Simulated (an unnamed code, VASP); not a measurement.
**Si24NO47 in two plane-wave programs**

Aim: how closely do two programs agree when they are given the same cell, functional and k mesh? The structure shown is the end of the VASP relaxation below.

Calculated with the unnamed code; plane waves, with VASP 6.6.1 beside it; single point at PBEsol.

### Step 1. Starting point

The cell holds 72 atoms: 24 Si, 1 N and 47 O. Its edges and angles: a = 9.894 Å, b = 9.894 Å, c = 10.894 Å, α = 90.0°, β = 90.0°, γ = 120.0°. It derives from SiO2. Nearest the centre at fractional (0.366, 0.072, 0.226): N25 at 0.15 Å, Si21 at 1.63 Å, Si1 at 1.67 Å, O69 at 2.63 Å, O33 at 2.65 Å, O59 at 2.67 Å, O53 at 2.70 Å, O67 at 2.71 Å.

### Step 2. VASP: relaxation, PBEsol

This run makes the geometry at which the two programs are then compared.

Lines of VASP's logs that name or quote its potential files are left out.

INCAR reads:

```
SYSTEM = Si24NO47
PREC = Normal
ENCUT = 400
EDIFF = 1E-05
NELM = 120
ISMEAR = 0
SIGMA = 0.05
LREAL = Auto
ALGO = Fast
GGA = PS
NBANDS = 248
ISPIN = 2
MAGMOM = 0.6 0 0 0 0 0 0 0 0 0 0 0 0 0 0 0 0 0 0 0 0.6 0 0 0 0.6 0 0 0 0 0 0 0 0 0 0 0 0 0 0 0 0 0 0 0 0 0 0 0 0 0 0 0 0 0 0 0 0 0 0.6 0 0 0 0 0 0 0 0 0 0 0 0 0
LORBIT = 11
LWAVE = True
LCHARG = .TRUE.
NCORE = 8
IBRION = 2
NSW = 50
ISIF = 2
EDIFFG = -0.03
POTIM = 0.4
MAXMIX = 40
ISYM = 0
```

POSCAR reads:

```
Si24NO47
1.0
    9.8935550676      0.0000000000      0.0000000000
   -4.9467775338      8.5680700224      0.0000000000
    0.0000000000      0.0000000000     10.8936535972
Si N O
24 1 47
Direct
    0.2350576100      0.9995374500      0.3350969900
    0.2349076400      0.0000000000      0.8333333300
    0.2349076400      0.5000000000      0.3333333300
    0.2349076400      0.5000000000      0.8333333300
    0.7349076400      0.0000000000      0.3333333300
    0.7349076400      0.0000000000      0.8333333300
    0.7349076400      0.5000000000      0.3333333300
    0.7349076400      0.5000000000      0.8333333300
    0.2650923600      0.2650923600      0.0000000000
    0.2650923600      0.2650923600      0.5000000000
    0.2650923600      0.7650923600      0.0000000000
    0.2650923600      0.7650923600      0.5000000000
    0.7650923600      0.2650923600      0.0000000000
    0.7650923600      0.2650923600      0.5000000000
    0.7650923600      0.7650923600      0.0000000000
    0.7650923600      0.7650923600      0.5000000000
    0.0000000000      0.2349076400      0.1666666700
    0.0000000000      0.2349076400      0.6666666700
    0.0000000000      0.7349076400      0.1666666700
    0.0000000000      0.7349076400      0.6666666700
    0.4966286500      0.2308117200      0.1714567100
    0.5000000000      0.2349076400      0.6666666700
    0.5000000000      0.7349076400      0.1666666700
    0.5000000000      0.7349076400      0.6666666700
    0.3679147600      0.0701163300      0.2306912500
    0.3659522300      0.0722798500      0.7256736200
    0.3659522300      0.5722798500      0.2256736200
    0.3659522300      0.5722798500      0.7256736200
    0.8659522300      0.0722798500      0.2256736200
    0.8659522300      0.0722798500      0.7256736200
    0.8659522300      0.5722798500      0.2256736200
    0.8659522300      0.5722798500      0.7256736200
    0.4271833000      0.2916222200      0.0553133700
    0.4277201500      0.2936723800      0.5590069500
    0.4277201500      0.7936723800      0.0590069500
    0.4277201500      0.7936723800      0.5590069500
    0.9277201500      0.2936723800      0.0590069500
    0.9277201500      0.2936723800      0.5590069500
    0.9277201500      0.7936723800      0.0590069500
    0.9277201500      0.7936723800      0.5590069500
    0.2101935200      0.1370032000      0.3925484600
    0.2063276200      0.1340477700      0.8923402800
    0.2063276200      0.6340477700      0.3923402800
    0.2063276200      0.6340477700      0.8923402800
    0.7063276200      0.1340477700      0.3923402800
    0.7063276200      0.1340477700      0.8923402800
    0.7063276200      0.6340477700      0.3923402800
    0.7063276200      0.6340477700      0.8923402800
    0.1340477700      0.2063276200      0.1076597200
    0.1340477700      0.2063276200      0.6076597200
    0.1340477700      0.7063276200      0.1076597200
    0.1340477700      0.7063276200      0.6076597200
    0.6347738300      0.2059562200      0.1043943700
    0.6340477700      0.2063276200      0.6076597200
    0.6340477700      0.7063276200      0.1076597200
    0.6340477700      0.7063276200      0.6076597200
    0.2936723800      0.4277201500      0.4409930500
    0.2936723800      0.4277201500      0.9409930500
    0.2952653000      0.9271872600      0.4369341100
    0.2936723800      0.9277201500      0.9409930500
    0.7936723800      0.4277201500      0.4409930500
    0.7936723800      0.4277201500      0.9409930500
    0.7936723800      0.9277201500      0.4409930500
    0.7936723800      0.9277201500      0.9409930500
    0.0722798500      0.3659522300      0.2743263800
    0.0722798500      0.3659522300      0.7743263800
    0.0718733300      0.8680052200      0.2724990800
    0.0722798500      0.8659522300      0.7743263800
    0.5738903000      0.3642842600      0.2747762000
    0.5722798500      0.3659522300      0.7743263800
    0.5722798500      0.8659522300      0.2743263800
    0.5722798500      0.8659522300      0.7743263800
```

KPOINTS reads:

```
Automatic mesh
0
Gamma
2 2 1
0 0 0
```

PAW data sets: Si, N and O (PBE family, release 64).

On the command line:

```bash
> mpirun -np 8 vasp_std
```

Numbers of over 12 decimals in the logs are rounded to 6 here.

The program printed:

```text
[banner, memory and clock lines left out]
running    8 mpi-ranks, on    1 nodes
[...]
|                                                                             |
|           W    W    AA    RRRRR   N    N  II  N    N   GGGG   !!!           |
|           W    W   A  A   R    R  NN   N  II  NN   N  G    G  !!!           |
|           W    W  A    A  R    R  N N  N  II  N N  N  G       !!!           |
|           W WW W  AAAAAA  RRRRR   N  N N  II  N  N N  G  GGG   !            |
|           WW  WW  A    A  R   R   N   NN  II  N   NN  G    G                |
|           W    W  A    A  R    R  N    N  II  N    N   GGGG   !!!           |
|                                                                             |
|     For optimal performance we recommend to set                             |
|       NCORE = 2 up to number-of-cores-per-socket                            |
|     NCORE specifies how many cores store one orbital (NPAR=cpu/NCORE).      |
|     This setting can greatly improve the performance of VASP for DFT.       |
[...]
[... from here on, the cycles between the ionic steps are left out ...]
  16 F= -.59120431E+03 E0= -.59120431E+03  d E =-.247189E-02  mag=     1.0000
  17 F= -.59120438E+03 E0= -.59120438E+03  d E =-.253990E-02  mag=     1.0000
  18 F= -.59120661E+03 E0= -.59120661E+03  d E =-.222831E-02  mag=     1.0000
  19 F= -.59120701E+03 E0= -.59120701E+03  d E =-.263405E-02  mag=     1.0000
  20 F= -.59120837E+03 E0= -.59120837E+03  d E =-.135507E-02  mag=     1.0000
  21 F= -.59120848E+03 E0= -.59120848E+03  d E =-.146533E-02  mag=     1.0000
  22 F= -.59120946E+03 E0= -.59120946E+03  d E =-.982001E-03  mag=     1.0000
  23 F= -.59120992E+03 E0= -.59120992E+03  d E =-.144417E-02  mag=     1.0000
  24 F= -.59121092E+03 E0= -.59121092E+03  d E =-.994440E-03  mag=     1.0000
  25 F= -.59121102E+03 E0= -.59121102E+03  d E =-.109338E-02  mag=     1.0000
  26 F= -.59121202E+03 E0= -.59121202E+03  d E =-.100087E-02  mag=     1.0000
  27 F= -.59121226E+03 E0= -.59121226E+03  d E =-.124707E-02  mag=     1.0000
  28 F= -.59121294E+03 E0= -.59121294E+03  d E =-.673709E-03  mag=     1.0000
 trial-energy change:   -0.000674  1 .order   -0.000625   -0.001093   -0.000157
 step:   0.6256(harm=  0.6499)  dis= 0.00262  next Energy=  -591.212946 (dE=-0.684E-03)
 reached required accuracy - stopping structural energy minimisation
 writing wavefunctions
```

Hardware: 8 MPI ranks of AMD EPYC 7R13 (Zen 3), shared host.

From OUTCAR (step 2):

```text
  FREE ENERGIE OF THE ION-ELECTRON SYSTEM (eV)
  ---------------------------------------------------
  free  energy   TOTEN  =      -591.2129361472 eV

  energy  without entropy=     -591.2129361472  energy(sigma->0) =     -591.21293615

 reached required accuracy - stopping structural energy minimisation

 magnetization (x)
# of ion       s       p       d       tot
------------------------------------------
    1       -0.004  -0.005   0.000  -0.009
    2       -0.000  -0.000   0.000  -0.000
    3       -0.000  -0.000   0.000  -0.000
    4        0.000   0.000   0.000   0.000
    5       -0.000  -0.000   0.000  -0.000
    6       -0.000   0.000   0.000   0.000
    7       -0.000  -0.000   0.000  -0.000
    8        0.000   0.000   0.000   0.000
    9       -0.000  -0.000   0.000  -0.000
   10        0.000   0.000   0.000   0.000
   11       -0.000  -0.000   0.000  -0.000
   12       -0.000   0.000   0.000   0.000
   13        0.000   0.000   0.000   0.000
[...]
--------------------------------------------------
tot          0.011   0.641   0.000   0.652

[... 2 further parts left out ...]
[key lines of the parts left out:]
E-fermi :   2.0550
```

The gap is read on the k-mesh alone, so it is an upper bound where the band edges lie off the mesh.

(Continued in part 2 of 2.)

[Lines on the potential files, build, host, timing and source positions are cut from VASP's logs without a mark.]

[Logs are printed without paths, hosts, clocks, repeated set-up lines and the standing remarks that a program may print on its own settings, such as how far it seeks lower states.]

[Hosts, paths, dates, database ids (printed as entryN), source tags and the programs' standing remarks are cut or masked in the printed files.]
